**Hexagonal beryllium from 21 to 95 GPa**

The measured values come from "High pressure-temperature phase diagram and equation of state of beryllium" (2012, Physical Review B). Small single crystals were compressed in helium at room temperature. Energy-dispersive X-ray diffraction gave the lattice constants to about 0.0004 Å, and ruby luminescence gave the pressure. The authors judged non-hydrostatic stress negligible, since the diffraction spots neither broadened nor distorted.

| quantity, as the paper describes it | measured | unit | conditions | method | source |
| --- | --- | --- | --- | --- | --- |
| a at 21.2 GPa | 2.174 | Å | room temperature, 21.2 GPa | single-crystal energy-dispersive XRD | this paper |
| c at 21.2 GPa | 3.435 | Å | room temperature, 21.2 GPa | single-crystal energy-dispersive XRD | this paper |
| a at 47.9 GPa | 2.083 | Å | room temperature, 47.9 GPa | single-crystal energy-dispersive XRD | this paper |
| c at 47.9 GPa | 3.290 | Å | room temperature, 47.9 GPa | single-crystal energy-dispersive XRD | this paper |
| a at 94.7 GPa | 1.980 | Å | room temperature, 94.7 GPa | single-crystal energy-dispersive XRD | this paper |
| c at 94.7 GPa | 3.128 | Å | room temperature, 94.7 GPa | single-crystal energy-dispersive XRD | this paper |

From these values $c/a$ stays at 1.58, up from 3.589/2.286, or about 1.57, at ambient pressure. The paper itself describes a saturation around 1.59, a little above these three points. One entry of the run that holds the two upper points, $a$ = 2.262 Å at 24.6 GPa, is out of line with its neighbours, but the entries from 38.1 to 83.7 GPa all give 1.58 as well.

Density-functional relaxation at fixed pressure yields both axes directly. LDA was expected to bind too tightly, PBE to loosen the lattice and PBEsol to fall between them. The costlier r2SCAN tests whether a richer functional changes the picture. In VASP, `PSTRESS` sets the pressure in kilobar and `ISIF = 3` frees the cell shape, so that $c/a$ can adjust. The LDA run at 21.2 GPa restarts from an already relaxed cell.

The input:

```
=== INCAR ===
SYSTEM = Be
PREC = Accurate ; ENCUT = 600
EDIFF = 1E-7 ; ISMEAR = 1
SIGMA = 0.1 ; LREAL = .FALSE.
LASPH = .TRUE. ; NELM = 80
ALGO = Normal ; ISIF = 3
LWAVE = .FALSE. ; LCHARG = .FALSE.
IBRION = 2 ; NSW = 90
EDIFFG = -0.005 ; PSTRESS = 212.0
=== KPOINTS ===
regular mesh
0
G
  18 18 10
  0 0 0
=== POSCAR ===
Be
1.0
    2.1285086684     -0.0000000000      0.0000000000
   -1.0642543342      1.8433425790      0.0000000000
   -0.0000000000      0.0000000000      3.3856919080
  Be
     2
Direct
     0.3333333332999970    0.6666666667000030    0.2500000000000000
     0.6666666667000030    0.3333333332999970    0.7500000000000000
=== PAW datasets ===
Be (LDA set)
[the cell comes from an earlier relaxation]
```

Command:

```
mpirun -np 1 vasp_std > vasp.out
```

Output ([...] marks what is left out):

```
--- OSZICAR ---
N       E                     dE             d eps       ncg     rms          rms(c)
[...]
DAV:   9    -0.830424509735E+01    0.16265E-05   -0.83254E-07  3192   0.104E-02    0.681E-04
DAV:  10    -0.830424509082E+01    0.65279E-08   -0.12603E-09  2634   0.441E-04
   1 F= -.65465069E+01 E0= -.65464328E+01  d E =-.654651E+01
--- OUTCAR ---
 The point group associated with its full space group is D_6h.
 Subroutine INISYM returns: Found 24 space group operations
 Found    222 irreducible k-points:
   k-points           NKPTS =    222   k-points in BZ     NKDIM =    222   number of bands    NBANDS=      6
[...]
  in kB      213.1367966    213.1367966    213.1624481     -0.0000000      0.0000000      0.0000000
  external PRESSURE =       1.1453471 kB  Pullay stress =     212.0000000 kB
[...]
 VOLUME and BASIS-vectors are now :
  energy-cutoff  :      600.00
  volume of cell :       13.28
      direct lattice vectors                 reciprocal lattice vectors
     2.128508668  0.000000000  0.000000000     0.469812510  0.271246379  0.000000000
    -1.064254334  1.843342579  0.000000000     0.000000000  0.542492758  0.000000000
     0.000000000  0.000000000  3.385691908     0.000000000  0.000000000  0.295360602
[...]
 POSITION                                       TOTAL-FORCE (eV/Angst)
     -0.00000      1.22890      0.84642         0.000000     -0.000000      0.000000
      1.06425      0.61445      2.53927        -0.000000      0.000000      0.000000
[...]
  FREE ENERGIE OF THE ION-ELECTRON SYSTEM (eV)
  free  energy   TOTEN  =        -8.3042450908 eV
  energy  without entropy=       -8.3040229761  energy(sigma->0) =       -8.30417105
[...]
  enthalpy is  TOTEN    =        -6.5465068867 eV   P V=        1.7577382041
[...]
 reached required accuracy - stopping structural energy minimisation
[...]
```

It took 12 s of wall time (12 s of CPU time) on 1 MPI rank of Intel Xeon Platinum 8488C (Sapphire Rapids), shared host; peak memory 0.13 GiB.

The line `reached required accuracy` marks convergence; $a$ is the length of the first lattice vector and $c$ that of the third. The next run repeats this with PBE at 94.7 GPa.

The input, as changes against the previous one (- removed, + added):

```diff
+INCAR: GGA = PE
-INCAR: PSTRESS = 212.0
+INCAR: PSTRESS = 947.0
-POSCAR: 2.12851 -0.00000 0.00000
-POSCAR: -1.06425 1.84334 0.00000
-POSCAR: -0.00000 0.00000 3.38569
+POSCAR: 1.97105 0.00000 0.00000
+POSCAR: -0.98552 1.70698 -0.00000
+POSCAR: 0.00000 -0.00000 3.15658
-PAW: Be (LDA set)
+PAW: Be (PBE set)
```

Run as:

```
mpirun -np 1 vasp_std > vasp.out
```

Output ([...] marks what is left out):

```
--- OSZICAR ---
N       E                     dE             d eps       ncg     rms          rms(c)
[...]
DAV:  10    -0.637843549845E+01   -0.34866E-06   -0.50132E-08  3420   0.300E-03    0.378E-04
DAV:  11    -0.637843550713E+01   -0.86800E-08   -0.16011E-09  1806   0.645E-04
   1 F= -.10103164E+00 E0= -.10097536E+00  d E =-.101032E+00
--- OUTCAR ---
 The point group associated with its full space group is D_6h.
 Subroutine INISYM returns: Found 24 space group operations
 Found    222 irreducible k-points:
   k-points           NKPTS =    222   k-points in BZ     NKDIM =    222   number of bands    NBANDS=      6
[...]
  in kB      948.2023524    948.2023525    947.0862914      0.0000000      0.0000000      0.0000000
  external PRESSURE =       0.8303321 kB  Pullay stress =     947.0000000 kB
[...]
 VOLUME and BASIS-vectors are now :
  energy-cutoff  :      600.00
  volume of cell :       10.62
      direct lattice vectors                 reciprocal lattice vectors
     1.971045828  0.000000000  0.000000000     0.507344875  0.292915700  0.000000000
    -0.985522914  1.706975759  0.000000000     0.000000000  0.585831401  0.000000000
     0.000000000  0.000000000  3.156578526     0.000000000  0.000000000  0.316798708
[...]
 POSITION                                       TOTAL-FORCE (eV/Angst)
     -0.00000      1.13798      0.78914        -0.000000      0.000000      0.000000
      0.98552      0.56899      2.36743         0.000000     -0.000000      0.000000
[...]
  FREE ENERGIE OF THE ION-ELECTRON SYSTEM (eV)
  free  energy   TOTEN  =        -6.3784355071 eV
  energy  without entropy=       -6.3782666377  energy(sigma->0) =       -6.37837922
[...]
  enthalpy is  TOTEN    =        -0.1010316449 eV   P V=        6.2774038623
[...]
 reached required accuracy - stopping structural energy minimisation
[...]
```

It took 6.6 s of wall time (5.9 s of CPU time) on 1 MPI rank of Intel Xeon Platinum 8488C (Sapphire Rapids), shared host; peak memory 0.13 GiB.

In its `in kB` line the stresses along $a$ and $c$ differ by about 0.1 GPa, far too little to alter $c/a$ by a per cent. At the two lower pressures the relaxation chains took from about half a minute to about five minutes of CPU time on one MPI rank.

| quantity | unit | measured | PBEsol: value, miss | PBE: value, miss | r2SCAN: value, miss | LDA: value, miss |
| --- | --- | --- | --- | --- | --- | --- |
| a at 21.2 GPa | Å | 2.174 | 2.151, −0.023 (−1.1 %) | 2.156, −0.018 (−0.8 %) | 2.156, −0.018 (−0.8 %) | 2.129, −0.045 (−2.1 %) |
| c at 21.2 GPa | Å | 3.435 | 3.419, −0.016 (−0.5 %) | 3.425, −0.010 (−0.3 %) | 3.429, −0.006 (−0.2 %) | 3.386, −0.049 (−1.4 %) |
| a at 47.9 GPa | Å | 2.083 | 2.066, −0.017 (−0.8 %) | 2.070, −0.013 (−0.6 %) | 2.072, −0.011 (−0.5 %) | 2.047, −0.036 (−1.7 %) |
| c at 47.9 GPa | Å | 3.290 | 3.296, +0.006 (+0.2 %) | 3.302, +0.012 (+0.4 %) | 3.306, +0.016 (+0.5 %) | 3.268, −0.022 (−0.7 %) |
| a at 94.7 GPa | Å | 1.980 | 1.967, −0.013 (−0.6 %) | 1.971, −0.009 (−0.5 %) | 1.973, −0.007 (−0.4 %) | 1.952, −0.028 (−1.4 %) |
| c at 94.7 GPa | Å | 3.128 | 3.152, +0.024 (+0.8 %) | 3.157, +0.029 (+0.9 %) | 3.159, +0.031 (+1.0 %) | 3.128, 0.000 |

Every level makes $a$ too short, while the error in $c$ moves upward with pressure. The nuclei are static, so zero-point and thermal pressure are missing, and for so light an atom they matter. The Debye model that the paper fitted to its hot data implies roughly 3 GPa at the first point and 4 to 5 GPa at the last. Judged by how fast the computed cell shrinks, this would lengthen the axes by about 0.5 % and 0.4 %, if it acts equally on both.

That shift removes most of the error in $a$ for PBE and r2SCAN, which these data cannot separate. LDA remains about 1 % or more too short in $a$, as its overbinding would suggest, and PBEsol falls between LDA and PBE in both axes at every pressure, as expected. The same shift makes $c$ worse at high pressure, leaving PBE more than 1 % too long at 94.7 GPa. LDA's exact $c$ there is a cancellation between a cell that is too small and a $c/a$ that is too large.

The static PBE volume is about 2 % low at 21.2 GPa and matches at 94.7 GPa, where the missing pressure would make it about 1 % too large. Either way the computed crystal is the stiffer one. The paper reports the same of the PBE curves it cites, and concludes that such functionals slightly overestimate the bulk modulus under pressure. This verdict leans on the helium data: the paper's less hydrostatic NaCl data lie close to the cited PBE curves, and an earlier study in helium also came out stiffer, perhaps, the authors suggest, because its sample was squeezed directly between the anvils. An error in the ruby scale could also contribute to this trend, but it would move both axes together and leave the disagreement in shape.

That disagreement is common to all four functionals: their $c/a$ climbs from about 1.59 to 1.60. The paper's samples in NaCl scatter from about 1.56 to 1.60 between roughly 80 and 100 GPa, with a mean near 1.58. That speaks against a peculiarity of one helium-loaded crystal, though only weakly, since the scatter is wider than the gap to be explained. Three suspects on the computed side are shared by all levels: the dataset freezes the 1s electrons even at these short distances, the k-point mesh with its 0.1 eV smearing must resolve a delicate band filling, and the missing nuclear motion need not push equally on both axes. Relaxing at 94.7 GPa with 1s in the valence, and then on a denser mesh, would test the first two; phonons computed at several values of $c/a$ would test the third.

The band filling matters because, as the paper explains, the low $c/a$ keeps very flat p-bands below the Fermi level and so lowers the band energy. In the calculations the cell drifts steadily towards the ideal ratio of 1.633, as it would if this hold weakened, though the relaxations alone do not show that cause. In the helium data the drift stops at 1.58, while the paper's NaCl data, for all their scatter, give about 1.60 at 191.6 GPa, their highest pressure. Why calculation and helium data part remains open; the paper also plots a $c/a$ calculated earlier by others, which would be a natural first thing to set beside these ratios.
